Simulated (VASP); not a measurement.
**AlGa3P4: convergence with the plane-wave cutoff and SCF threshold**

How sensitive are energy, pressure and forces of AlGa3P4 to the plane-wave cutoff and SCF threshold? The atoms are off their equilibrium sites, so that forces can be compared too. The series runs use r2SCAN, on a cell relaxed with PBE. The plane-wave cutoff tried: ENCUT = 170; ENCUT = 210; ENCUT = 250; ENCUT = 280; ENCUT = 330; ENCUT = 370; ENCUT = 450; ENCUT = 570. The SCF threshold tried: EDIFF = 0.01; EDIFF = 0.001; EDIFF = 1E-04; EDIFF = 1E-05; EDIFF = 1E-06; EDIFF = 1E-08. The cell is invented: it takes the structure of a Materials Project entry for AlGa3N4 (space group 215 there), with some of its atoms replaced by other elements, volume scaled by an estimate. It may not be a known or stable phase.

Method: PBE; plane waves and PAW (Ga_d, P, Al), in the first sound run; inputs show where later runs differ, in VASP 6.6.1.

### 1. The starting structure

Before any relaxation, the start is as follows. It takes space group P-43m (No. 215, cubic). Conventional cell: a = 5.038 Å, b = 5.038 Å, c = 5.038 Å, α = 90.00°, β = 90.00°, γ = 90.00°. Ga has 4 P at 2.20 Å nearest. Nearest to P lie 1 Al at 2.13 Å and 3 Ga at 2.20 Å. Al has 4 P at 2.13 Å nearest. It derives from AlGa3N4. it takes the structure of a Materials Project entry for AlGa3N4 (space group 215 there), with some of its atoms replaced by other elements, volume scaled by an estimate. Farther neighbours are not listed.

Coordinates:

```cif
data_structure
_symmetry_space_group_name_H-M 'P-43m'
_symmetry_Int_Tables_number 215
_cell_length_a 5.0383
_cell_length_b 5.0383
_cell_length_c 5.0383
_cell_angle_alpha 90.000
_cell_angle_beta 90.000
_cell_angle_gamma 90.000
_cell_volume 127.90
loop_
_atom_site_label
_atom_site_type_symbol
_atom_site_symmetry_multiplicity
_atom_site_Wyckoff_symbol
_atom_site_fract_x
_atom_site_fract_y
_atom_site_fract_z
_atom_site_occupancy
Ga1 Ga 3 c 0.50000 0.50000 0.00000 1
P1 P 4 e 0.75571 0.75571 0.24429 1
Al1 Al 1 a 0.00000 0.00000 0.00000 1
```

### 2. Rough relaxation of the start cell

The start is only an estimate, so a cheap relaxation brings it near a minimum before any careful run. PBE, the usual starting point, adds the gradient of the density.

File INCAR:

```
SYSTEM = AlGa3P4
PREC = Normal
ENCUT = 400
EDIFF = 1E-05
NELM = 60
ISMEAR = -1
SIGMA = 0.05
LREAL = .FALSE.
ALGO = Fast
GGA = PE
NBANDS = 39
LORBIT = 11
LWAVE = .FALSE.
LCHARG = .FALSE.
KPAR = 2
NCORE = 2
IBRION = 2
NSW = 40
ISIF = 3
EDIFFG = -0.04
```

File POSCAR:

```
AlGa3P4
1.0
    5.0383160000      0.0000000000      0.0000000000
    0.0000000000      5.0383160000      0.0000000000
    0.0000000000      0.0000000000      5.0383160000
Ga P Al
3 4 1
Direct
    0.5000000000      0.5000000000      0.0000000000
    0.5000000000      0.0000000000      0.5000000000
    0.0000000000      0.5000000000      0.5000000000
    0.7557144200      0.7557144200      0.2442855800
    0.7557144200      0.2442855800      0.7557144200
    0.2442855800      0.7557144200      0.7557144200
    0.2442855800      0.2442855800      0.2442855800
    0.0000000000      0.0000000000      0.0000000000
```

File KPOINTS:

```
Automatic mesh
0
Gamma
3 3 3
0 0 0
```

The projector-augmented-wave data sets are Ga_d, P and Al (PBE family, release 64).

Started as:

```sh
mpirun -np 4 vasp_std
```

Log:

```text
[banner, memory and clock lines left out]
running    4 mpi-ranks, on    1 nodes
 distrk:  each k-point on    2 cores,    2 groups
 distr:  one band on    2 cores,    1 groups

 POSCAR found type information on POSCAR GaP Al
 POSCAR found :  3 types and       8 ions
 LDA part: xc-table for (Slater+PW92), standard interpolation
 POSCAR, INCAR and KPOINTS ok, starting setup
 FFT: planning ... GRIDC
 FFT: planning ... GRID_SOFT
 FFT: planning ... GRID
 WAVECAR not read
 entering main loop
       N       E                     dE             d eps       ncg     rms          rms(c)
DAV:   1     0.482775352589E+03    0.48278E+03   -0.23443E+04   341   0.195E+03
DAV:   2     0.343935308629E+02   -0.44838E+03   -0.42856E+03   335   0.524E+02
DAV:   3    -0.318542399967E+02   -0.66248E+02   -0.64171E+02   354   0.149E+02
DAV:   4    -0.356396286615E+02   -0.37854E+01   -0.37589E+01   424   0.374E+01
DAV:   5    -0.357188691225E+02   -0.79240E-01   -0.79179E-01   404   0.532E+00    0.114E+01
RMM:   6    -0.341863110283E+02    0.15326E+01   -0.26586E+00   379   0.802E+00    0.720E+00
RMM:   7    -0.339646927485E+02    0.22162E+00   -0.19891E+00   348   0.428E+00    0.299E+00
RMM:   8    -0.339613649263E+02    0.33278E-02   -0.18277E-01   374   0.275E+00    0.780E-01
RMM:   9    -0.339630057383E+02   -0.16408E-02   -0.44235E-02   386   0.114E+00    0.149E-01
RMM:  10    -0.339636524366E+02   -0.64670E-03   -0.81325E-03   463   0.485E-01    0.121E-01
RMM:  11    -0.339638457141E+02   -0.19328E-03   -0.15834E-03   410   0.227E-01    0.619E-02
RMM:  12    -0.339638567145E+02   -0.11000E-04   -0.46275E-04   385   0.123E-01    0.228E-02
RMM:  13    -0.339638730052E+02   -0.16291E-04   -0.16925E-04   334   0.601E-02    0.166E-02
RMM:  14    -0.339638769248E+02   -0.39196E-05   -0.45240E-05   234   0.410E-02
   1 F= -.33963877E+02 E0= -.33963877E+02  d E =-.339639E+02
 curvature:   0.00 expect dE= 0.000E+00 dE for cont linesearch  0.000E+00
 trial: gam= 0.00000 g(F)=  0.324E+00 g(S)=  0.158E+02 ort = 0.000E+00 (trialstep = 0.100E+01)
 search vector abs. value=  0.161E+02
 bond charge predicted
       N       E                     dE             d eps       ncg     rms          rms(c)
DAV:   1    -0.121928592550E+03   -0.87965E+02   -0.23319E+03   362   0.970E+02    0.521E+01
RMM:   2    -0.610108174365E+02    0.60918E+02   -0.15799E+02   367   0.965E+01    0.285E+01
RMM:   3    -0.384564054323E+02    0.22554E+02   -0.99999E+01   345   0.827E+01    0.580E+00
RMM:   4    -0.363080104169E+02    0.21484E+01   -0.10283E+01   395   0.189E+01    0.478E+00
RMM:   5    -0.360548222305E+02    0.25319E+00   -0.16264E+00   429   0.714E+00    0.360E+00
RMM:   6    -0.359916349592E+02    0.63187E-01   -0.32311E-01   415   0.397E+00    0.270E+00
RMM:   7    -0.358878417517E+02    0.10379E+00   -0.16830E-01   351   0.324E+00    0.639E-01
RMM:   8    -0.358741589093E+02    0.13683E-01   -0.96251E-02   392   0.224E+00    0.160E-01
RMM:   9    -0.358756002548E+02   -0.14413E-02   -0.14292E-02   456   0.681E-01    0.209E-01
RMM:  10    -0.358762351832E+02   -0.63493E-03   -0.32911E-03   407   0.353E-01    0.234E-01
RMM:  11    -0.358761122382E+02    0.12294E-03   -0.12086E-03   388   0.238E-01    0.284E-01
RMM:  12    -0.358764686710E+02   -0.35643E-03   -0.80409E-04   366   0.177E-01    0.319E-01
RMM:  13    -0.358765259300E+02   -0.57259E-04   -0.30012E-04   397   0.917E-02    0.357E-01
RMM:  14    -0.358767047299E+02   -0.17880E-03   -0.10198E-04   329   0.705E-02    0.394E-01
RMM:  15    -0.358767598999E+02   -0.55170E-04   -0.37087E-05   230   0.359E-02    0.408E-01
RMM:  16    -0.358765850552E+02    0.17484E-03   -0.55823E-05   261   0.601E-02    0.356E-01
RMM:  17    -0.358762125049E+02    0.37255E-03   -0.44102E-04   382   0.148E-01    0.240E-01
RMM:  18    -0.358761938503E+02    0.18655E-04   -0.30767E-05   226   0.281E-02    0.226E-01
RMM:  19    -0.358761866830E+02    0.71673E-05   -0.60374E-06   191   0.173E-02
   2 F= -.35876187E+02 E0= -.35873858E+02  d E =-.191231E+01
[...]
3 F= -.37618791E+02 E0= -.37618791E+02  d E =-.365491E+01
[...]
4 F= -.37623323E+02 E0= -.37623323E+02  d E =-.365945E+01
[...]
5 F= -.37623496E+02 E0= -.37623495E+02  d E =-.365962E+01
[...]
6 F= -.37625238E+02 E0= -.37625238E+02  d E =-.174248E-02
 trial-energy change:   -0.001742  1 .order   -0.001717   -0.002500   -0.000933
 step:   1.4422(harm=  1.4422)  dis= 0.00475  next Energy=   -37.625490 (dE=-0.199E-02)
 bond charge predicted
       N       E                     dE             d eps       ncg     rms          rms(c)
DAV:   1    -0.376254783808E+02   -0.24140E-03   -0.20350E-02   354   0.717E-01    0.834E-02
RMM:   2    -0.376255216662E+02   -0.43285E-04   -0.16261E-03   374   0.232E-01    0.338E-02
RMM:   3    -0.376255246471E+02   -0.29810E-05   -0.33143E-04   361   0.990E-02    0.171E-02
RMM:   4    -0.376255253574E+02   -0.71029E-06   -0.59921E-05   274   0.414E-02
   7 F= -.37625525E+02 E0= -.37625525E+02  d E =-.202986E-02
 curvature:  -0.71 expect dE=-0.648E-03 dE for cont linesearch -0.699E-06
 trial: gam= 0.02773 g(F)=  0.773E-05 g(S)=  0.899E-03 ort =-0.518E-04 (trialstep = 0.101E+01)
 search vector abs. value=  0.906E-03
 reached required accuracy - stopping structural energy minimisation
```

Run time: 23 s. Hardware: 4 MPI ranks of Intel Xeon Platinum 8488C (Sapphire Rapids), shared host; peak memory 0.57 GiB.

Lines that name or quote the potential files are left out of all logs, and their timing lines are given in words.

Parts of OUTCAR (step 2):

```text
ion  position               nearest neighbor table
   1  0.500  0.500  0.000-   4 2.20   5 2.20   6 2.20   7 2.20
   2  0.500  0.000  0.500-   4 2.20   5 2.20   6 2.20   7 2.20
   3  0.000  0.500  0.500-   4 2.20   5 2.20   6 2.20   7 2.20
   4  0.756  0.756  0.244-   8 2.13   1 2.20   3 2.20   2 2.20
   5  0.756  0.244  0.756-   8 2.13   1 2.20   3 2.20   2 2.20
   6  0.244  0.756  0.756-   8 2.13   1 2.20   3 2.20   2 2.20
   7  0.244  0.244  0.244-   8 2.13   1 2.20   3 2.20   2 2.20
   8  0.000  0.000  0.000-   4 2.13   5 2.13   6 2.13   7 2.13

  LATTYP: Found a simple cubic cell.
 ALAT       =     5.0383160000

 Subroutine GETGRP returns: Found 24 space group operations
 (whereof 24 operations were pure point group operations)

The static configuration has the point symmetry T_d .

 Found      4 irreducible k-points:

   k-points           NKPTS =      4   k-points in BZ     NKDIM =      4   number of bands    NBANDS=     39

   dimension x,y,z NGX =    28 NGY =   28 NGZ =   28
   dimension x,y,z NGXF=    56 NGYF=   56 NGZF=   56

   ENCUT  =  400.0 eV  29.40 Ry    5.42 a.u.   8.22  8.22  8.22*2*pi/ulx,y,z

   NELECT =      62.0000    total number of electrons

 k-points in reciprocal lattice and weights: Automatic mesh
   0.00000000  0.00000000  0.00000000       0.037
   0.33333333  0.00000000  0.00000000       0.222
   0.33333333  0.33333333  0.00000000       0.444
   0.33333333  0.33333333  0.33333333       0.296

 average (electrostatic) potential at core
       1 -65.5265       2 -65.5265       3 -65.5265       4 -83.4272       5 -83.4272
       6 -83.4272       7 -83.4272       8 -75.5511

 E-fermi :   5.2135

 k-point     1 :       0.0000    0.0000    0.0000
  band No.  band energies     occupation
    ...
     27       1.9323      2.00000
     28       1.9323      2.00000
     29       4.3663      2.00000
     30       4.3663      2.00000
     31       4.3663      2.00000
     32       6.0785      0.00000
     33       6.0785      0.00000
     34       6.0785      0.00000
     35       6.1173      0.00000
     36       6.1173      0.00000
    ...

 k-point     2 :       0.3333    0.0000    0.0000
  band No.  band energies     occupation
    ...
     27       2.2957      2.00000
     28       2.3497      2.00000
     29       2.3497      2.00000
     30       3.4807      2.00000
     31       3.4807      2.00000
     32       6.2472      0.00000
     33       7.2831      0.00000
     34       7.3304      0.00000
     35       7.8230      0.00000
     36       7.8230      0.00000
    ...

 k-point     3 :       0.3333    0.3333    0.0000
  band No.  band energies     occupation
    ...
     27       2.4807      2.00000
     28       2.5115      2.00000
     29       2.5228      2.00000
     30       2.6181      2.00000
     31       3.9357      2.00000
     32       6.9400      0.00000
     33       7.6375      0.00000
     34       7.9516      0.00000
     35       8.2237      0.00000
     36       8.6429      0.00000
    ...

  Total        0.2229708      0.2229708      0.2229708      0.0000000      0.0000000      0.0000000
  in kB        2.1461309      2.1461309      2.1461309      0.0000000      0.0000000      0.0000000
  external PRESSURE =       2.1461309 kB  Pullay stress =       0.0000000 kB

  energy-cutoff  :      400.00
  volume of cell :      166.46
      direct lattice vectors                 reciprocal lattice vectors
     5.500904849  0.000000000 -0.000000000     0.181788274 -0.000000000 -0.000000000
     0.000000000  5.500904849  0.000000000    -0.000000000  0.181788274 -0.000000000
     0.000000000  0.000000000  5.500904849     0.000000000 -0.000000000  0.181788274

 POSITION                                       TOTAL-FORCE (eV/Angst)
 -----------------------------------------------------------------------------------
      2.75045      2.75045     -0.00000        -0.000000      0.000000     -0.000000
      2.75045      0.00000      2.75045        -0.000000     -0.000000     -0.000000
      0.00000      2.75045      2.75045        -0.000000     -0.000000     -0.000000
      4.12913      4.12913      1.37178        -0.003654     -0.003654      0.003654
      4.12913      1.37178      4.12913        -0.003654      0.003654     -0.003654
      1.37178      4.12913      4.12913         0.003654     -0.003654     -0.003654
      1.37178      1.37178      1.37178         0.003654      0.003654      0.003654
      0.00000      0.00000      0.00000        -0.000000      0.000000     -0.000000
 -----------------------------------------------------------------------------------
    total drift:                               -0.000000     -0.000000     -0.000000

  FREE ENERGIE OF THE ION-ELECTRON SYSTEM (eV)
  ---------------------------------------------------
  free  energy   TOTEN  =       -37.6255253574 eV

  energy  without entropy=      -37.6255253396  energy(sigma->0) =      -37.62552535

 reached required accuracy - stopping structural energy minimisation

 total charge
# of ion       s       p       d       tot
------------------------------------------
    1        0.856   0.815  10.005  11.676
    2        0.856   0.815  10.005  11.676
    3        0.856   0.815  10.005  11.676
    4        1.017   1.531   0.000   2.548
    5        1.017   1.531   0.000   2.548
    6        1.017   1.531   0.000   2.548
    7        1.017   1.531   0.000   2.548
    8        0.396   0.386   0.000   0.783
--------------------------------------------------
tot          7.034   8.955  30.015  46.004

[... 1 further part left out ...]
```

The gap is read on the k-mesh alone, so it is an upper bound where the band edges lie off the mesh. This relaxation is a rough one on cheap settings, only to bring the start near its minimum. After so large a change of volume the plane waves of the start cell no longer fit, so the final stress carries a basis-set error. The run keeps the 24 symmetry operations of its start, so it cannot find a distortion of lower symmetry.

The steps of the relaxation:

```
step  energy less that of the first step (eV)  largest force (eV/Å)  pressure (GPa)  volume (Å³)
   1                                   0.0000                1.2963           36.97       127.90
   2                                  -1.9123                0.2668          -12.96       209.06
   3                                  -3.6549                0.0942           -0.92       168.87
   4                                  -3.6594                0.1145           -0.27       167.53
   5                                  -3.6596                0.1275            0.16       166.67
   6                                  -3.6614                0.0516            0.16       166.54
   7                                  -3.6616                0.0063            0.21       166.46
```

```
conventional cell, symmetrised  before  after   change
                         a (Å)   5.038  5.501   +9.2 %
                         b (Å)   5.038  5.501   +9.2 %
                         c (Å)   5.038  5.501   +9.2 %
              volume (Å³/atom)   15.99  20.81  +30.2 %
```

The atoms that moved most (Å, as changes of fractional coordinates times the final cell):

```
atom      dx      dy      dz  length
  P4  -0.028  -0.028   0.028   0.048
  P5  -0.028   0.028  -0.028   0.048
  P6   0.028  -0.028  -0.028   0.048
  P7   0.028   0.028   0.028   0.048
```

The relaxed structure:

```xyz
8
Lattice="5.5009 0.0000 0.0000 0.0000 5.5009 0.0000 0.0000 0.0000 5.5009" Properties=species:S:1:pos:R:3 pbc="T T T"
Ga    2.7505    2.7505    0.0000
Ga    2.7505    0.0000    2.7505
Ga    0.0000    2.7505    2.7505
P     4.1291    4.1291    1.3718
P     4.1291    1.3718    4.1291
P     1.3718    4.1291    4.1291
P     1.3718    1.3718    1.3718
Al    0.0000    0.0000    0.0000
```

A gap read on the k-mesh alone can miss the band edges.

This step gave:

* electrons: 62
* bands: 39
* irreducible k-points: 4
* symmetry operations: 24
* free energy (TOTEN): -37.63 eV
* Fermi energy: 5.213 eV
* pressure: 0.2146 GPa
* metallic: no
* valence top at k: 0, 0, 0
* conduction bottom at k: 0, 0, 0
* least direct gap at k: 0, 0, 0
* SCF cycles over all ionic steps: 65
* gap on the k-mesh: 1.712 eV
* least direct gap on the k-mesh: 1.712 eV

It ends with a largest force of 0.006 eV/Å and a pressure of 0.21 GPa.

(Continued in part 2 of 4.)

[Lines on the potential files, build, host, timing and source positions are cut from VASP's logs without a mark.]

[Logs are printed without paths, hosts, clocks, repeated set-up lines and the standing remarks that a program may print on its own settings, such as how far it seeks lower states.]

[Hosts, paths, dates, database ids (printed as entryN), source tags and the programs' standing remarks are cut or masked in the printed files.]

[A measured line is paired with the nearest computed mode of its activity, which favours agreement.]

[In band tables of VASP the shares of atoms and orbitals are scaled to a sum of 1 inside the atoms' spheres.]
